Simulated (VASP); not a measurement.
# TlSn (P4/mmm) in VASP: a series of runs

Runs on TlSn. Level: PBEsol. Tasks: single point.

All numbers are computed with VASP 6.6.1; they aren't measurements. Logs are shortened: lines on timing, memory, paths and dates and some standing lists are left out, and cuts for length are marked.

**1. The cell of the first run**

It takes space group P4/mmm (No. 123, tetragonal). The conventional cell has a = 3.506 Å, b = 3.506 Å, c = 4.506 Å, α = 90.00°, β = 90.00°, γ = 90.00°. Within 4.4 Å of Tl (site symmetry 4/mmm) lie 8 Sn at 3.35 Å and 4 Tl at 3.51 Å. Within 4.4 Å of Sn (site symmetry 4/mmm) lie 8 Tl at 3.35 Å and 4 Sn at 3.51 Å.

**2. Single point, PBEsol (strain -0.030 along x and y, +0.030 along z)**

File INCAR:

```
PREC = Accurate
ENCUT = 520
EDIFF = 1E-7
ISMEAR = 0
SIGMA = 0.15
LREAL = F
LASPH = T
NELM = 60
ALGO = Fast
ISIF = 2
LWAVE = F
LCHARG = T
GGA = PS
LELF = T
LVHAR = T
NBANDS = 20
```

File KPOINTS:

```
Automatic mesh
0
Gamma
  14 14 12
```

File POSCAR:

```
TlSn
1.0
    3.5062879694      0.0000000000      0.0000000000
    0.0000000000      3.5062879694      0.0000000000
    0.0000000000      0.0000000000      4.5062500000
Tl Sn
1 1
Direct
    0.0000000000      0.0000000000      0.0000000000
    0.5000000000      0.5000000000      0.5000000000
```

Potentials or basis: VASP PAW PBE potentials, release 64 (Tl_d, Sn_d).

Run with:

```bash
$ cat potpaw_PBE.64/Tl_d/POTCAR potpaw_PBE.64/Sn_d/POTCAR > POTCAR
$ mpirun -np 1 vasp_std > vasp.out
```

OUTCAR:

```text
PREC = Accurate
   ENCUT = 520
   EDIFF = 1E-7
   ISMEAR = 0
   LREAL = F
   LASPH = T
   NELM = 60
   ISIF = 2
   GGA = PS

 ion  position               nearest neighbor table
   1  0.000  0.000  0.000-   2 3.35   2 3.35   2 3.35   2 3.35   2 3.35   2 3.35   2 3.35   2 3.35

   2  0.500  0.500  0.500-   1 3.35   1 3.35   1 3.35   1 3.35   1 3.35   1 3.35   1 3.35   1 3.35

  LATTYP: Found a simple tetragonal cell.
 ALAT       =     3.5062879694
 C/A-ratio  =     1.2851910737

  Lattice vectors:

 A1 = (   3.5062879694,   0.0000000000,   0.0000000000)
 A2 = (   0.0000000000,   3.5062879694,   0.0000000000)
 A3 = (   0.0000000000,   0.0000000000,   4.5062500000)

Analysis of symmetry for initial positions (statically):
=====================================================================
 Subroutine PRICEL returns:
 Original cell was already a primitive cell.

 Routine SETGRP: Setting up the symmetry group for a
 simple tetragonal supercell.

 Subroutine GETGRP returns: Found 16 space group operations
 (whereof 16 operations were pure point group operations)
 out of a pool of 16 trial point group operations.

The static configuration has the point symmetry D_4h.

Analysis of symmetry for dynamics (positions and initial velocities):
=====================================================================
 Subroutine PRICEL returns:
 Original cell was already a primitive cell.

 Routine SETGRP: Setting up the symmetry group for a
 simple tetragonal supercell.

 Subroutine GETGRP returns: Found 16 space group operations
 (whereof 16 operations were pure point group operations)
 out of a pool of 16 trial point group operations.

The dynamic configuration has the point symmetry D_4h.

 Subroutine INISYM returns: Found 16 space group operations
 (whereof 16 operations are pure point group operations),
 and found     1 'primitive' translations

----------------------------------------------------------------------------------------

                                     Primitive cell

  volume of cell :      55.4001

  direct lattice vectors                    reciprocal lattice vectors
     3.506287969  0.000000000  0.000000000     0.285201903  0.000000000  0.000000000
     0.000000000  3.506287969  0.000000000     0.000000000  0.285201903  0.000000000
     0.000000000  0.000000000  4.506250000     0.000000000  0.000000000  0.221914008

  length of vectors
     3.506287969  3.506287969  4.506250000     0.285201903  0.285201903  0.221914008

  position of ions in fractional coordinates (direct lattice)
     0.000000000  0.000000000  0.000000000
     0.500000000  0.500000000  0.500000000

  ion indices of the primitive-cell ions
   primitive index   ion index
                 1           1
                 2           2

----------------------------------------------------------------------------------------

 KPOINTS: Automatic mesh

Automatic generation of k-mesh.
 Grid dimensions read from file:
 generate k-points for:   14   14   12

 Generating k-lattice:

  Cartesian coordinates                     Fractional coordinates (reciprocal lattice)
     0.020371564  0.000000000  0.000000000     0.071428571  0.000000000  0.000000000
     0.000000000  0.020371564  0.000000000     0.000000000  0.071428571  0.000000000
     0.000000000  0.000000000  0.018492834     0.000000000  0.000000000  0.083333333

  Length of vectors
     0.020371564  0.020371564  0.018492834

  Shift w.r.t. Gamma in fractional coordinates (k-lattice)
     0.000000000  0.000000000  0.000000000

 Subroutine IBZKPT returns following result:
 ===========================================

 Found    252 irreducible k-points:

 Following reciprocal coordinates:
            Coordinates               Weight
  0.000000  0.000000  0.000000      1.000000
  0.071429  0.000000  0.000000      4.000000
  0.142857  0.000000  0.000000      4.000000
  0.214286  0.000000  0.000000      4.000000
  0.285714  0.000000  0.000000      4.000000
  0.357143  0.000000  0.000000      4.000000
[... 16 lines left out ...]
  0.285714  0.214286  0.000000      8.000000
  0.357143  0.214286  0.000000      8.000000
 [... further k-points ...]
   k-points           NKPTS =    252   k-points in BZ     NKDIM =    252   number of bands    NBANDS=     20
   number of dos      NEDOS =    301   number of ions     NIONS =      2
   total plane-waves  NPLWV =  28224
   dimension x,y,z NGX =    28 NGY =   28 NGZ =   36
   dimension x,y,z NGXF=    56 NGYF=   56 NGZF=   72
   ions per type =               1   1
   NGX,Y,Z   is equivalent  to a cutoff of  13.28, 13.28, 13.28 a.u.
   NGXF,Y,Z  is equivalent  to a cutoff of  26.55, 26.55, 26.56 a.u.
 SYSTEM =  unknown system
   PREC   = accura    normal or accurate (medium, high low for compatibility)
   ISTART =      0    job   : 0-new  1-cont  2-samecut
   ICHARG =      2    charge: 1-file 2-atom 10-const
   ISPIN  =      1    spin polarized calculation?
   LNONCOLLINEAR =      F non collinear calculations
   LSORBIT =      F    spin-orbit coupling
   LASPH  =      T    aspherical Exc in radial PAW
   ENCUT  =  520.0 eV  38.22 Ry    6.18 a.u.   6.52  6.52  8.38*2*pi/ulx,y,z
   NELM   =     60;   NELMIN=  2; NELMDL= -5     # of ELM steps
   EDIFF  = 0.1E-06   stopping-criterion for ELM
   LREAL  =      F    real-space projection
   EDIFFG = 0.1E-05   stopping-criterion for IOM
   NSW    =      0    number of steps for IOM
   IBRION =     -1    ionic relax: 0-MD 1-quasi-New 2-CG
   NFREE  =      0    steps in history (QN), initial steepest desc. (CG)
   ISIF   =      2    stress and relaxation
   ISYM   =      2    0-nonsym 1-usesym 2-fastsym
   POTIM  = 0.5000    time-step for ionic-motion
   TEBEG  =    0.0;   TEEND  =   0.0 temperature during run
   PSTRESS=    0.0 pullay stress
   NELECT =      27.0000    total number of electrons
   NUPDOWN=      -1.0000    fix difference up-down
   EMIN   =  10.00;   EMAX   =-10.00  energy-range for DOS
   EFERMI =   0.00;   METHOD = LEGACY
   ISMEAR =     0;   SIGMA  =   0.15  broadening in eV -4-tet -1-fermi 0-gaus
   EFERMI_NEDOS =   21; number of points for ismear=-14 and -15
   IALGO  =     68    algorithm
   IMIX   =      4    mixing-type and parameters
     AMIX     =   0.40;   BMIX     =  1.00
     AMIX_MAG =   1.60;   BMIX_MAG =  1.00
  volume/ion in A,a.u.               =      27.70       186.93
  Fermi-wavevector in a.u.,A,eV,Ry     =   1.288326  2.434584 22.582748  1.659785
  Thomas-Fermi vector in A             =   2.420287
   LORBIT       =      0    0 simple, 1 ext, 2 COOP (PROOUT), +10 PAW based schemes
   GGA     = PS    functional components
   LHFCALC =     F    Hartree Fock is set to
   AEXX    =    0.0000 exact exchange contribution
   IVDW    =     0    specifies the selected vdW correction
   LEPSILON=     F    determine dielectric tensor
   LRPA    =     F    only Hartree local field effects (RPA)
 non-spin polarized calculation
 RMM-DIIS sequential band-by-band and
 Gauss-broadening in eV      SIGMA  =   0.15
  energy-cutoff  :      520.00
  volume of cell :       55.40
 maximum number of plane-waves:      1521
 NGX is ok and might be reduce to    28
   NGX = 13   NGY = 13   NGZ = 17

 number of electron      27.0000008 magnetization

 Free energy of the ion-electron system (eV)
  ---------------------------------------------------
  ext. energy  EPLUGINS =         0.00000000
  ---------------------------------------------------
  free energy    TOTEN  =        -6.81387978 eV

  energy without entropy =       -6.80320547  energy(sigma->0) =       -6.80854263

 E-fermi :   7.2100     XC(G=0): -10.4722

 val. band max:        7.2058171534   @ k =   0.2857   0.2857   0.4167
 cond. band min:       7.2253172853   @ k =   0.2143   0.2143   0.5000
 fundamental gap:      0.0195001319
 Fermi energy:         7.2100091592

 k-point     1 :       0.0000    0.0000    0.0000
  band No.  band energies     occupation
      1     -14.2603      2.00000
      2     -14.2201      2.00000
      3     -14.1772      2.00000
      4     -14.1772      2.00000
      5     -14.1542      2.00000
      6      -4.4327      2.00000
[... 12 lines left out ...]
     19      16.5554      0.00000
     20      16.5554      0.00000

 k-point     2 :       0.0714    0.0000    0.0000
  band No.  band energies     occupation
      1     -14.2567      2.00000
      2     -14.2185      2.00000
      3     -14.1789      2.00000
      4     -14.1770      2.00000
      5     -14.1556      2.00000
      6      -4.4193      2.00000
[... 12 lines left out ...]
     19      15.9431      0.00000
     20      16.5697      0.00000

 k-point     3 :       0.1429    0.0000    0.0000
  band No.  band energies     occupation
      1     -14.2480      2.00000
      2     -14.2126      2.00000
      3     -14.1836      2.00000
      4     -14.1764      2.00000
      5     -14.1597      2.00000
      6      -4.3876      2.00000
[... 12 lines left out ...]
     19      15.6289      0.00000
     20      16.5603      0.00000

 k-point     4 :       0.2143    0.0000    0.0000
  band No.  band energies     occupation
      1     -14.2396      2.00000
      2     -14.2000      2.00000
      3     -14.1905      2.00000
      4     -14.1756      2.00000
      5     -14.1656      2.00000
      6      -4.3557      2.00000
[... 12 lines left out ...]
     19      16.3617      0.00000
     20      17.4417      0.00000

 k-point     5 :       0.2857    0.0000    0.0000
  band No.  band energies     occupation
      1     -14.2344      2.00000
      2     -14.1980      2.00000
      3     -14.1820      2.00000
      4     -14.1746      2.00000
      5     -14.1721      2.00000
      6      -4.3330      2.00000
[... 12 lines left out ...]
     19      15.8166      0.00000
     20      18.1799      0.00000

 k-point     6 :       0.3571    0.0000    0.0000
  band No.  band energies     occupation
      1     -14.2315      2.00000
      2     -14.2048      2.00000
      3     -14.1780      2.00000
      4     -14.1737      2.00000
      5     -14.1639      2.00000
      6      -4.3186      2.00000
[... 12 lines left out ...]
     19      15.0239      0.00000
     20      17.2922      0.00000

 k-point     7 :       0.4286    0.0000    0.0000
  band No.  band energies     occupation
      1     -14.2299      2.00000
      2     -14.2095      2.00000
      3     -14.1820      2.00000
      4     -14.1731      2.00000
      5     -14.1508      2.00000
      6      -4.3103      2.00000
[... 12 lines left out ...]
     19      14.6541      0.00000
     20      16.5809      0.00000
[... 277 lines left out ...]
 k-point    20 :       0.4286    0.1429    0.0000
  band No.  band energies     occupation
      1     -14.2128      2.00000
      2     -14.2091      2.00000
      3     -14.1895      2.00000
      4     -14.1800      2.00000
      5     -14.1482      2.00000
      6      -4.2314      2.00000
[... 12 lines left out ...]
     19      16.6686      0.00000
     20      17.9404      0.00000

 k-point    21 :       0.5000    0.1429    0.0000
  band No.  band energies     occupation
      1     -14.2125      2.00000
      2     -14.2108      2.00000
      3     -14.1911      2.00000
      4     -14.1798      2.00000
      5     -14.1433      2.00000
      6      -4.2419      2.00000
[... 12 lines left out ...]
     19      16.7920      0.00000
     20      18.3724      0.00000

 k-point    22 :       0.2143    0.2143    0.0000
  band No.  band energies     occupation
      1     -14.2016      2.00000
      2     -14.1975      2.00000
      3     -14.1896      2.00000
      4     -14.1887      2.00000
      5     -14.1786      2.00000
      6      -4.1998      2.00000
[... 12 lines left out ...]
     19      16.2167      0.00000
     20      16.2207      0.00000

 k-point    23 :       0.2857    0.2143    0.0000
  band No.  band energies     occupation
      1     -14.1978      2.00000
      2     -14.1969      2.00000
      3     -14.1884      2.00000
      4     -14.1862      2.00000
      5     -14.1780      2.00000
      6      -4.1670      2.00000
[... 12 lines left out ...]
     19      15.8853      0.00000
     20      16.1633      0.00000

 k-point    24 :       0.3571    0.2143    0.0000
  band No.  band energies     occupation
      1     -14.2039      2.00000
      2     -14.1969      2.00000
      3     -14.1928      2.00000
      4     -14.1877      2.00000
      5     -14.1579      2.00000
      6      -4.1925      2.00000
[... 12 lines left out ...]
     19      16.0492      0.00000
     20      16.4797      0.00000

 [... further k-points ...]

------------------------ aborting loop because EDIFF is reached ----------------------------------------

  FORCE on cell =-STRESS in cart. coord.  units (eV):
  Direction    XX          YY          ZZ          XY          YZ          ZX
  --------------------------------------------------------------------------------------
  -------------------------------------------------------------------------------------
  Total       -0.2207802     -0.2207802     -0.0027082      0.0000000     -0.0000000      0.0000000
  in kB       -6.3849911     -6.3849911     -0.0783213      0.0000000     -0.0000000      0.0000000
  external PRESSURE =      -4.2827678 kB  Pullay stress =       0.0000000 kB

 VOLUME and BASIS-vectors are now :
 -----------------------------------------------------------------------------
  energy-cutoff  :      520.00
  volume of cell :       55.40
      direct lattice vectors                 reciprocal lattice vectors
     3.506287969  0.000000000  0.000000000     0.285201903  0.000000000  0.000000000
     0.000000000  3.506287969  0.000000000     0.000000000  0.285201903  0.000000000
     0.000000000  0.000000000  4.506250000     0.000000000  0.000000000  0.221914008

 POSITION                                       TOTAL-FORCE (eV/Angst)
 -----------------------------------------------------------------------------------
      0.00000      0.00000      0.00000         0.000000      0.000000      0.000000
      1.75314      1.75314      2.25312         0.000000      0.000000      0.000000
 -----------------------------------------------------------------------------------
    total drift:                                0.000000      0.000000      0.000000

  FREE ENERGIE OF THE ION-ELECTRON SYSTEM (eV)
  ---------------------------------------------------
  free  energy   TOTEN  =        -6.8138797781 eV

  energy  without entropy=       -6.8032054743  energy(sigma->0) =       -6.80854263
```

Run time: 2.2 min. Hardware: 1 thread of Intel Xeon 6975P-C (Granite Rapids), shared host; peak memory 0.38 GiB.

What came out:

```yaml
Free_energy: -6.8139 eV
Pressure: -0.4 GPa
```

Stress tensor (GPa, compression positive):
```
-0.64  0.00  0.00
 0.00 -0.64  0.00
 0.00  0.00 -0.01
```

Caveat: the cell differs from its parent crystal (strain -0.030 along x and y, +0.030 along z); the PAW data sets were made with another functional, which shifts forces and pressure a little; spin-orbit coupling is left out, which moves the levels of the heavy elements.

(Continued in part 2 of 2.)
